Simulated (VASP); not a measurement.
# HfS2: the band gap up a ladder of functionals, part 2 of 6

How far up the ladder of functionals must one climb to get the gap of HfS2 right? LASPH is on for some levels and off for others; the table marks which. The start is a computed cell from the Materials Project.

VASP 6.6.1, plane waves and PAW; the level of theory is named at each step.

Still holding for the runs below: Spin-orbit coupling is off here; with elements this heavy it splits and shifts levels by tenths of an eV or more.

So far, least gap on mesh and path (eV): step 2 (bands, level LDA, k 4×4×3) 1.00.

## (3) Bands with PBEsol, k 4×4×3

This step: PBEsol; plane waves and PAW (Hf_pv, S) (VASP 6.6.1).

PBEsol restores the gradient expansion of exchange and is tuned for the cells of solids.

INCAR

```
SYSTEM = HfS2
PREC = Accurate
ENCUT = 400
EDIFF = 1E-06
NELM = 100
ISMEAR = 0
SIGMA = 0.02
LREAL = .FALSE.
ALGO = Normal
GGA = PS
NBANDS = 24
LORBIT = 11
LWAVE = .FALSE.
LCHARG = .FALSE.
KPAR = 4
```

POSCAR

```
HfS2
1.0
    3.6396641800      0.0000000000      0.0000000000
   -1.8198320900      3.1520416411      0.0000000000
    0.0000000000      0.0000000000      6.0555624700
Hf S
1 2
Direct
    0.0000000000      0.0000000000      0.0000000000
    0.6666666700      0.3333333300      0.7639520500
    0.3333333300      0.6666666700      0.2360479500
```

KPOINTS

```
Automatic mesh
0
Gamma
4 4 3
0 0 0
```

KPOINTS_OPT

```
Line mode
16
Line-mode
Reciprocal
  0.00000000   0.00000000   0.00000000 GAMMA
  0.50000000   0.00000000   0.00000000 M

  0.50000000   0.00000000   0.00000000 M
  0.33333333   0.33333333   0.00000000 K

  0.33333333   0.33333333   0.00000000 K
  0.00000000   0.00000000   0.00000000 GAMMA

  0.00000000   0.00000000   0.00000000 GAMMA
  0.00000000   0.00000000   0.50000000 A

  0.00000000   0.00000000   0.50000000 A
  0.50000000   0.00000000   0.50000000 L

  0.50000000   0.00000000   0.50000000 L
  0.33333333   0.33333333   0.50000000 H

  0.33333333   0.33333333   0.50000000 H
  0.00000000   0.00000000   0.50000000 A

  0.50000000   0.00000000   0.50000000 L
  0.50000000   0.00000000   0.00000000 M

  0.33333333   0.33333333   0.00000000 K
  0.33333333   0.33333333   0.50000000 H
```

Potentials, in the order of the species: Hf_pv and S (PBE family, release 64).

On the command line:

```sh
$ mpirun -np 4 vasp_std
```

Numbers of over 12 decimals in the logs are rounded to 6 here.

The log of the run:

```text
[banner, memory and clock lines left out]
running    4 mpi-ranks, on    1 nodes
 distrk:  each k-point on    1 cores,    4 groups
 distr:  one band on    1 cores,    1 groups

 POSCAR found type information on POSCAR HfS
 POSCAR found :  2 types and       3 ions
 [... a notice as in an earlier step ...]

 LDA part: xc-table for (Slater+PW92), standard interpolation
 POSCAR, INCAR and KPOINTS ok, starting setup
 FFT: planning ... GRIDC
 FFT: planning ... GRID_SOFT
 FFT: planning ... GRID
 WAVECAR not read
 entering main loop
       N       E                     dE             d eps       ncg     rms          rms(c)
DAV:   1     0.724732147499E+02    0.72473E+02   -0.90266E+03   440   0.659E+02
DAV:   2    -0.213546865687E+02   -0.93828E+02   -0.90637E+02   568   0.173E+02
DAV:   3    -0.256664411353E+02   -0.43118E+01   -0.42936E+01   560   0.318E+01
DAV:   4    -0.257212084762E+02   -0.54767E-01   -0.54760E-01   536   0.422E+00
DAV:   5    -0.257222694958E+02   -0.10610E-02   -0.10610E-02   584   0.561E-01    0.505E+01
DAV:   6    -0.240885579818E+02    0.16337E+01   -0.27694E+00   512   0.717E+00    0.366E+01
DAV:   7    -0.240405160228E+02    0.48042E-01   -0.13189E+00   560   0.572E+00    0.384E+00
DAV:   8    -0.239693583608E+02    0.71158E-01   -0.27300E-01   496   0.243E+00    0.139E+00
DAV:   9    -0.239647529129E+02    0.46054E-02   -0.28698E-02   536   0.867E-01    0.739E-01
DAV:  10    -0.239650534315E+02   -0.30052E-03   -0.46026E-03   552   0.289E-01    0.416E-01
DAV:  11    -0.239651049950E+02   -0.51563E-04   -0.12126E-04   528   0.587E-02    0.947E-02
DAV:  12    -0.239651051343E+02   -0.13933E-06   -0.37616E-05   520   0.285E-02    0.173E-02
DAV:  13    -0.239651072620E+02   -0.21277E-05   -0.68406E-06   544   0.107E-02    0.351E-03
DAV:  14    -0.239651075774E+02   -0.31546E-06   -0.78983E-07   408   0.390E-03
   1 F= -.23965108E+02 E0= -.23965108E+02  d E =-.439216E-27
 Start KPOINTS_OPT (optional k-point list driver)
k-point batch [1-9\144]
       N       E                     dE             ncg
DAV:   1    -0.844049774586E+03   -0.18430E+04      432
DAV:   2    -0.170193224232E+04   -0.85788E+03      552
DAV:   3    -0.174388162524E+04   -0.41949E+02      576
DAV:   4    -0.174441503159E+04   -0.53341E+00      552
DAV:   5    -0.174442587233E+04   -0.10841E-01      616
DAV:   6    -0.174442612935E+04   -0.25702E-03      544
DAV:   7    -0.174442613695E+04   -0.76008E-05      600
DAV:   8    -0.174442613717E+04   -0.21651E-06      440
[...]
k-point batch [136-144\144]
       N       E                     dE             ncg
DAV:   1    -0.888775716769E+03   -0.77603E+04      432
DAV:   2    -0.177049489027E+04   -0.88172E+03      560
DAV:   3    -0.181138686846E+04   -0.40892E+02      584
DAV:   4    -0.181186147048E+04   -0.47460E+00      552
DAV:   5    -0.181187035872E+04   -0.88882E-02      592
DAV:   6    -0.181187058359E+04   -0.22487E-03      520
DAV:   7    -0.181187059042E+04   -0.68313E-05      576
DAV:   8    -0.181187059060E+04   -0.18384E-06      384
```

It took 27 s on 4 MPI ranks of AMD EPYC 7R43, shared host; peak memory 0.54 GiB; 1.7 min of CPU time.

OUTCAR, selected parts (step 3):

```text
The static configuration has the point symmetry D_3d.

 Found      9 irreducible k-points:

   NELECT =      22.0000    total number of electrons

 E-fermi :   2.9319

 k-point     1 :       0.0000    0.0000    0.0000
  band No.  band energies     occupation
    ...
      7       0.0433      2.00000
      8       0.0433      2.00000
      9       2.7419      2.00000
     10       2.7831      2.00000
     11       2.7831      2.00000
     12       4.7313      0.00000
     13       4.7313      0.00000
     14       5.3991      0.00000
     15       8.1586      0.00000
     16       8.3687      0.00000
    ...

 k-point     2 :       0.2500   -0.0000    0.0000
  band No.  band energies     occupation
    ...
      7      -0.4309      2.00000
      8       0.1880      2.00000
      9       0.3255      2.00000
     10       1.8162      2.00000
     11       2.4267      2.00000
     12       4.4083      0.00000
     13       5.9879      0.00000
     14       6.2586      0.00000
     15       8.2120      0.00000
     16       8.5147      0.00000
    ...

  Total       -0.8136726     -0.8136726     -0.4031498      0.0000000      0.0000000      0.0000000
  in kB      -18.7651711    -18.7651711     -9.2975665      0.0000000      0.0000000      0.0000000
  external PRESSURE =     -15.6093029 kB  Pullay stress =       0.0000000 kB

 POSITION                                       TOTAL-FORCE (eV/Angst)
 -----------------------------------------------------------------------------------
      0.00000      0.00000      0.00000         0.000000      0.000000      0.000000
      1.81983      1.05068      4.62616         0.000000     -0.000000      0.089127
     -0.00000      2.10136      1.42940        -0.000000      0.000000     -0.089127
 -----------------------------------------------------------------------------------
    total drift:                               -0.000000     -0.000000      0.000000

  FREE ENERGIE OF THE ION-ELECTRON SYSTEM (eV)
  ---------------------------------------------------
  free  energy   TOTEN  =       -23.9651075774 eV

  energy  without entropy=      -23.9651075774  energy(sigma->0) =      -23.96510758

 total charge
# of ion       s       p       d       tot
------------------------------------------
    1        0.309   6.539   1.442   8.289
    2        1.333   2.414   0.000   3.747
    3        1.333   2.414   0.000   3.747
--------------------------------------------------
tot          2.975  11.366   1.442  15.783

[... 8 parts as in an earlier step ...]

[... 5 further parts left out ...]
```

The PAW data sets were made with PBE, which is usual practice but a small mismatch for other functionals.

Numbers from this step:

```
SCF cycles                        : 14
free energy (TOTEN)               : -23.97 eV
Fermi energy                      : 2.932 eV
pressure                          : -1.561 GPa
least gap on mesh and path        : 1.076 eV
least direct gap on mesh and path : 1.878 eV
```

Electronic bands along the path, in eV, zero at the valence-band top; v1 is the highest filled band, c1 the lowest empty one:

```tsv
point	v4	v3	v2	v1	c1	c2	c3	c4
Γ	-2.77	-0.07	-0.03	-0.03	1.92	1.92	2.59	5.35
0.53 of the way	-2.77	-2.47	-1.05	-0.49	1.55	3.26	3.53	5.51
M	-2.45	-2.43	-1.78	-1.24	1.22	3.96	3.96	6.26
0.53 of the way	-2.57	-2.24	-2.13	-1.59	2.16	3.64	3.78	5.59
K	-3.49	-2.05	-2.05	-1.63	2.50	3.67	3.67	5.66
0.47 of the way	-3.09	-2.37	-1.73	-0.59	2.19	2.82	4.00	4.89
Γ	-2.77	-0.07	-0.03	-0.03	1.92	1.92	2.59	5.35
0.47 of the way	-2.76	-0.75	-0.07	-0.07	1.91	1.91	2.75	5.70
A	-2.74	-1.64	-0.12	-0.12	1.89	1.89	2.84	5.88
0.47 of the way	-2.51	-2.14	-0.94	-0.74	1.56	3.13	3.74	4.88
L	-2.56	-2.30	-1.06	-0.91	1.08	3.95	4.00	5.72
0.47 of the way	-2.46	-2.41	-1.77	-1.15	1.79	3.74	3.81	5.54
H	-3.64	-2.05	-1.77	-1.77	2.67	3.36	3.36	6.18
0.53 of the way	-2.60	-2.01	-1.56	-0.70	2.34	2.41	4.04	5.14
A	-2.74	-1.64	-0.12	-0.12	1.89	1.89	2.84	5.88
jump to L	-2.56	-2.30	-1.06	-0.91	1.08	3.95	4.00	5.72
0.53 of the way	-2.50	-2.35	-1.37	-1.16	1.18	3.96	3.97	5.82
M	-2.45	-2.43	-1.78	-1.24	1.22	3.96	3.96	6.26
jump to K	-3.49	-2.05	-2.05	-1.63	2.50	3.67	3.67	5.66
0.47 of the way	-3.56	-1.92	-1.92	-1.81	2.58	3.52	3.52	5.88
H	-3.64	-2.05	-1.77	-1.77	2.67	3.36	3.36	6.18
```

Of the projections kept (Hf, S), the largest for each band there; the rest of the weight can lie on other orbitals:

```tsv
point	v4	v3	v2	v1	c1	c2	c3	c4
Γ	S 0.53	S 0.98	S 0.93	S 0.93	Hf 0.98	Hf 0.98	Hf 0.90	S 0.70
M	S 0.58	S 0.63	S 0.85	S 0.82	Hf 0.78	Hf 0.97	Hf 1.00	Hf 0.89
K	S 0.61	S 0.73	S 0.73	S 0.76	Hf 0.98	Hf 0.78	Hf 0.78	Hf 0.88
Γ	S 0.53	S 0.98	S 0.93	S 0.93	Hf 0.98	Hf 0.98	Hf 0.90	S 0.70
A	S 0.53	S 0.97	S 0.93	S 0.93	Hf 0.98	Hf 0.98	Hf 0.81	Hf 0.62
L	S 0.59	S 0.65	S 0.81	S 0.85	Hf 0.84	Hf 1.00	Hf 0.97	Hf 0.60
```

Force by atom:

```tsv
atom	x (eV/Å)	y (eV/Å)	z (eV/Å)	size
Hf1	0.0000	0.0000	0.0000	0.0000
S2	0.0000	0.0000	0.0891	0.0891
S3	0.0000	0.0000	-0.0891	0.0891
```

The gap is 1.08 eV, indirect. Against LDA that is +0.07 eV; the cost is about the same.

## (4) Bands with PBE, k 4×4×3

This step: PBE; plane waves and PAW (Hf_pv, S) (VASP 6.6.1).

PBE, the usual starting point, adds the gradient of the density.

Edit INCAR of step 3 so:

```diff
@@ -9,3 +9,3 @@
 ALGO = Normal
-GGA = PS
+GGA = PE
 NBANDS = 24
```

POSCAR is that of step 3.

KPOINTS is that of step 3.

KPOINTS_OPT is that of step 3.

On the command line:

```sh
$ mpirun -np 4 vasp_std
```

The log of the run:

```text
[banner, memory and clock lines left out]
running    4 mpi-ranks, on    1 nodes
[...]
LDA part: xc-table for (Slater+PW92), standard interpolation
 POSCAR, INCAR and KPOINTS ok, starting setup
[...]
entering main loop
       N       E                     dE             d eps       ncg     rms          rms(c)
DAV:   1     0.742166449315E+02    0.74217E+02   -0.90422E+03   440   0.659E+02
DAV:   2    -0.203217029701E+02   -0.94538E+02   -0.91351E+02   568   0.173E+02
DAV:   3    -0.246555834416E+02   -0.43339E+01   -0.43158E+01   568   0.319E+01
DAV:   4    -0.247111236160E+02   -0.55540E-01   -0.55532E-01   536   0.425E+00
[...]
DAV:  12    -0.228319865893E+02   -0.12936E-04   -0.31459E-05   536   0.266E-02    0.179E-02
DAV:  13    -0.228319893608E+02   -0.27715E-05   -0.45947E-06   560   0.925E-03    0.656E-03
DAV:  14    -0.228319899046E+02   -0.54377E-06   -0.71056E-07   496   0.392E-03
   1 F= -.22831990E+02 E0= -.22831990E+02  d E =-.182231E-47
 Start KPOINTS_OPT (optional k-point list driver)
k-point batch [1-9\144]
       N       E                     dE             ncg
DAV:   1    -0.824810186466E+03   -0.18238E+04      432
DAV:   2    -0.168749738664E+04   -0.86269E+03      552
DAV:   3    -0.172949336853E+04   -0.41996E+02      576
DAV:   4    -0.173003605230E+04   -0.54268E+00      552
DAV:   5    -0.173004699095E+04   -0.10939E-01      608
DAV:   6    -0.173004726502E+04   -0.27406E-03      544
DAV:   7    -0.173004727334E+04   -0.83184E-05      608
DAV:   8    -0.173004727359E+04   -0.25083E-06      416
[...]
k-point batch [136-144\144]
       N       E                     dE             ncg
DAV:   1    -0.868566967413E+03   -0.77401E+04      432
DAV:   2    -0.175497761305E+04   -0.88641E+03      552
DAV:   3    -0.179574363546E+04   -0.40766E+02      592
DAV:   4    -0.179622724425E+04   -0.48361E+00      536
DAV:   5    -0.179623659996E+04   -0.93557E-02      608
DAV:   6    -0.179623683331E+04   -0.23335E-03      496
DAV:   7    -0.179623684049E+04   -0.71858E-05      600
DAV:   8    -0.179623684069E+04   -0.19758E-06      376
```

Run time: 26 s. Hardware: 4 MPI ranks; peak memory 0.54 GiB; 1.7 min of CPU time.

From OUTCAR (step 4):

```text
  Total        0.6905925      0.6905925      0.7658333      0.0000000      0.0000000      0.0000000
  in kB       15.9266590     15.9266590     17.6618863      0.0000000      0.0000000      0.0000000
  external PRESSURE =      16.5050681 kB  Pullay stress =       0.0000000 kB

 POSITION                                       TOTAL-FORCE (eV/Angst)
 -----------------------------------------------------------------------------------
      0.00000      0.00000      0.00000        -0.000000      0.000000      0.000000
      1.81983      1.05068      4.62616         0.000000     -0.000000     -0.129258
     -0.00000      2.10136      1.42940        -0.000000      0.000000      0.129258
 -----------------------------------------------------------------------------------
    total drift:                               -0.000000     -0.000000      0.000000

  FREE ENERGIE OF THE ION-ELECTRON SYSTEM (eV)
  ---------------------------------------------------
  free  energy   TOTEN  =       -22.8319899046 eV

  energy  without entropy=      -22.8319899046  energy(sigma->0) =      -22.83198990

[... 2 parts as in an earlier step ...]

[... 1 further part left out ...]
[key lines of the parts left out:]
E-fermi :   3.0486
```

Electronic bands along the path, in eV, zero at the valence-band top; v1 is the highest filled band, c1 the lowest empty one:

```tsv
point	v4	v3	v2	v1	c1	c2	c3	c4
Γ	-2.75	-0.06	-0.03	-0.03	2.00	2.00	2.68	5.54
0.53 of the way	-2.73	-2.45	-1.03	-0.47	1.64	3.33	3.61	5.57
M	-2.43	-2.39	-1.74	-1.23	1.31	4.03	4.04	6.36
0.53 of the way	-2.52	-2.22	-2.10	-1.57	2.24	3.72	3.85	5.65
K	-3.44	-2.03	-2.03	-1.61	2.59	3.73	3.73	5.72
0.47 of the way	-3.05	-2.34	-1.71	-0.58	2.28	2.88	4.08	4.95
Γ	-2.75	-0.06	-0.03	-0.03	2.00	2.00	2.68	5.54
0.47 of the way	-2.73	-0.73	-0.07	-0.07	1.99	1.99	2.83	5.72
A	-2.72	-1.60	-0.12	-0.12	1.97	1.97	2.93	5.89
0.47 of the way	-2.50	-2.10	-0.92	-0.72	1.66	3.20	3.80	4.96
L	-2.54	-2.27	-1.05	-0.90	1.17	4.02	4.08	5.87
0.47 of the way	-2.42	-2.38	-1.76	-1.14	1.87	3.82	3.88	5.60
H	-3.58	-2.01	-1.76	-1.76	2.75	3.44	3.44	6.23
0.53 of the way	-2.58	-1.97	-1.53	-0.68	2.42	2.48	4.10	5.19
A	-2.72	-1.60	-0.12	-0.12	1.97	1.97	2.93	5.89
jump to L	-2.54	-2.27	-1.05	-0.90	1.17	4.02	4.08	5.87
0.53 of the way	-2.48	-2.31	-1.34	-1.15	1.26	4.03	4.06	5.96
M	-2.43	-2.39	-1.74	-1.23	1.31	4.03	4.04	6.36
jump to K	-3.44	-2.03	-2.03	-1.61	2.59	3.73	3.73	5.72
0.47 of the way	-3.51	-1.90	-1.90	-1.78	2.67	3.59	3.59	5.94
H	-3.58	-2.01	-1.76	-1.76	2.75	3.44	3.44	6.23
```

Of the projections kept (Hf, S), the largest for each band there; the rest of the weight can lie on other orbitals:

```tsv
point	v4	v3	v2	v1	c1	c2	c3	c4
Γ	S 0.53	S 0.98	S 0.93	S 0.93	Hf 0.98	Hf 0.98	Hf 0.90	S 0.69
M	S 0.58	S 0.64	S 0.85	S 0.82	Hf 0.78	Hf 1.00	Hf 0.97	Hf 0.89
K	S 0.62	S 0.73	S 0.73	S 0.77	Hf 0.98	Hf 0.79	Hf 0.79	Hf 0.88
Γ	S 0.53	S 0.98	S 0.93	S 0.93	Hf 0.98	Hf 0.98	Hf 0.90	S 0.69
A	S 0.53	S 0.97	S 0.93	S 0.93	Hf 0.98	Hf 0.98	Hf 0.81	Hf 0.62
L	S 0.59	S 0.66	S 0.81	S 0.86	Hf 0.85	Hf 1.00	Hf 0.97	Hf 0.61
```

The gap is 1.17 eV, indirect. Against LDA that is +0.16 eV; the cost is about the same.

## (5) Bands with TB-mBJ, k 4×4×3

This step: TB-mBJ; plane waves and PAW (Hf_pv, S) (VASP 6.6.1).

TB-mBJ is a local potential fitted to gaps: it costs far less than a hybrid but gives no energy.

Edit INCAR of step 4 so:

```diff
@@ -4,3 +4,3 @@
 EDIFF = 1E-06
-NELM = 100
+NELM = 150
 ISMEAR = 0
@@ -9,3 +9,4 @@
 ALGO = Normal
-GGA = PE
+METAGGA = MBJ
+LASPH = .TRUE.
 NBANDS = 24
```

POSCAR is that of step 4.

KPOINTS is that of step 4.

KPOINTS_OPT is that of step 4.

On the command line:

```sh
$ mpirun -np 4 vasp_std
```

The log of the run:

```text
[banner, memory and clock lines left out]
running    4 mpi-ranks, on    1 nodes
[...]
[... a notice as in an earlier step ...]

 LDA part: xc-table for (None), standard interpolation
 POSCAR, INCAR and KPOINTS ok, starting setup
[...]
entering main loop
       N       E                     dE             d eps       ncg     rms          rms(c)
DAV:   1     0.920198363122E+03    0.92020E+03   -0.90316E+03   440   0.659E+02
DAV:   2     0.827127724147E+03   -0.93071E+02   -0.89674E+02   560   0.173E+02
DAV:   3     0.823076731057E+03   -0.40510E+01   -0.40302E+01   576   0.307E+01
DAV:   4     0.823034271504E+03   -0.42460E-01   -0.42455E-01   528   0.373E+00
[...]
DAV:  38     0.827197112817E+03   -0.13060E-04   -0.11191E-10   240   0.586E-05    0.572E-05
DAV:  39     0.827197123699E+03    0.10882E-04   -0.48975E-11   240   0.379E-05    0.167E-04
DAV:  40     0.827197123452E+03   -0.24662E-06   -0.32349E-11   240   0.274E-05
   1 F= 0.82719712E+03 E0= 0.82719712E+03  d E =-.251294E-41
 Start KPOINTS_OPT (optional k-point list driver)
k-point batch [1-9\144]
       N       E                     dE             ncg
DAV:   1    -0.771078520492E+03   -0.17700E+04      432
DAV:   2    -0.166257834654E+04   -0.89150E+03      536
DAV:   3    -0.170283566703E+04   -0.40257E+02      576
DAV:   4    -0.170329203343E+04   -0.45637E+00      520
DAV:   5    -0.170330013311E+04   -0.80997E-02      608
DAV:   6    -0.170330032277E+04   -0.18966E-03      536
DAV:   7    -0.170330032795E+04   -0.51880E-05      616
DAV:   8    -0.170330032809E+04   -0.13679E-06      376
[...]
k-point batch [136-144\144]
       N       E                     dE             ncg
DAV:   1    -0.815191939296E+03   -0.76867E+04      432
DAV:   2    -0.172235105979E+04   -0.90716E+03      560
DAV:   3    -0.176181612670E+04   -0.39465E+02      608
DAV:   4    -0.176222709160E+04   -0.41096E+00      528
DAV:   5    -0.176223413883E+04   -0.70472E-02      592
DAV:   6    -0.176223432237E+04   -0.18354E-03      520
DAV:   7    -0.176223432756E+04   -0.51846E-05      592
DAV:   8    -0.176223432769E+04   -0.13004E-06      344
```

It took 46 s on 4 MPI ranks; peak memory 0.59 GiB; 3 min of CPU time.

Parts of OUTCAR (step 5):

```text
  Total       -6.2820771     -6.2820771     -5.1307749     -0.0000000      0.0000000     -0.0000000
  in kB     -144.8792178   -144.8792178   -118.3275276     -0.0000000      0.0000000     -0.0000000
  external PRESSURE =    -136.0286544 kB  Pullay stress =       0.0000000 kB

 POSITION                                       TOTAL-FORCE (eV/Angst)
 -----------------------------------------------------------------------------------
      0.00000      0.00000      0.00000         0.000000      0.000000      0.000000
      1.81983      1.05068      4.62616        -0.000000     -0.000000      2.692722
     -0.00000      2.10136      1.42940        -0.000000      0.000000     -2.692722
 -----------------------------------------------------------------------------------
    total drift:                               -0.000000     -0.000000      0.000000

  FREE ENERGIE OF THE ION-ELECTRON SYSTEM (eV)
  ---------------------------------------------------
  free  energy   TOTEN  =       827.1971234522 eV

  energy  without entropy=      827.1971234522  energy(sigma->0) =      827.19712345

[... 2 parts as in an earlier step ...]

[... 1 further part left out ...]
[key lines of the parts left out:]
E-fermi :   2.9980
```

This functional is a potential without an energy, so its energies, forces and stress mean nothing and are not read.

Electronic bands along the path, in eV, zero at the valence-band top; v1 is the highest filled band, c1 the lowest empty one:

```tsv
point	v4	v3	v2	v1	c1	c2	c3	c4
Γ	-2.74	-0.17	-0.17	-0.05	2.79	2.79	3.56	6.06
0.53 of the way	-2.56	-2.48	-1.02	-0.40	2.45	4.09	4.39	6.16
M	-2.44	-2.11	-1.56	-1.27	2.11	4.83	4.86	6.92
0.53 of the way	-2.33	-2.11	-1.93	-1.47	2.96	4.51	4.59	6.30
K	-3.24	-1.84	-1.84	-1.59	3.47	4.41	4.41	6.35
0.47 of the way	-2.87	-2.26	-1.64	-0.51	3.12	3.50	4.88	5.58
Γ	-2.74	-0.17	-0.17	-0.05	2.79	2.79	3.56	6.06
0.47 of the way	-2.73	-0.60	-0.20	-0.20	2.78	2.78	3.72	6.18
A	-2.71	-1.36	-0.24	-0.24	2.76	2.76	3.83	6.33
0.47 of the way	-2.52	-1.94	-0.92	-0.65	2.48	3.93	4.52	5.64
L	-2.53	-2.07	-1.13	-0.85	1.99	4.81	4.90	6.58
0.47 of the way	-2.31	-2.22	-1.70	-1.06	2.65	4.63	4.65	6.21
H	-3.35	-1.90	-1.64	-1.64	3.61	4.21	4.21	6.73
0.53 of the way	-2.53	-1.84	-1.44	-0.62	3.16	3.25	4.81	5.76
A	-2.71	-1.36	-0.24	-0.24	2.76	2.76	3.83	6.33
jump to L	-2.53	-2.07	-1.13	-0.85	1.99	4.81	4.90	6.58
0.53 of the way	-2.48	-2.09	-1.21	-1.21	2.07	4.82	4.88	6.76
M	-2.44	-2.11	-1.56	-1.27	2.11	4.83	4.86	6.92
jump to K	-3.24	-1.84	-1.84	-1.59	3.47	4.41	4.41	6.35
0.47 of the way	-3.29	-1.75	-1.75	-1.73	3.53	4.32	4.32	6.52
H	-3.35	-1.90	-1.64	-1.64	3.61	4.21	4.21	6.73
```

Of the projections kept (Hf, S), the largest for each band there; the rest of the weight can lie on other orbitals:

```tsv
point	v4	v3	v2	v1	c1	c2	c3	c4
Γ	S 0.57	S 0.93	S 0.93	S 0.98	Hf 0.99	Hf 0.99	Hf 0.89	Hf 0.66
M	S 0.61	S 0.69	S 0.87	S 0.83	Hf 0.81	Hf 1.00	Hf 0.98	Hf 0.73
K	S 0.65	S 0.76	S 0.76	S 0.78	Hf 0.99	Hf 0.81	Hf 0.81	Hf 0.86
Γ	S 0.57	S 0.93	S 0.93	S 0.98	Hf 0.99	Hf 0.99	Hf 0.89	Hf 0.65
A	S 0.56	S 0.97	S 0.93	S 0.93	Hf 0.99	Hf 0.99	Hf 0.82	Hf 0.65
L	S 0.62	S 0.70	S 0.82	S 0.87	Hf 0.86	Hf 1.00	Hf 0.98	Hf 0.77
```

The gap is 1.99 eV, indirect. Against LDA that is +0.99 eV; this run took 1.8 times the core time.

(Part 2 of 6 ends here.)

[Lines on the potential files, build, host, timing and source positions are cut from VASP's logs without a mark.]

[Logs are printed without paths, hosts, clocks, repeated set-up lines and the standing remarks that a program may print on its own settings, such as how far it seeks lower states.]

[Hosts, paths, dates, database ids (printed as entryN), source tags and the programs' standing remarks are cut or masked in the printed files.]

[A measured line is paired with the nearest computed mode of its activity, which favours agreement.]

[In band tables of VASP the shares of atoms and orbitals are scaled to a sum of 1 inside the atoms' spheres.]
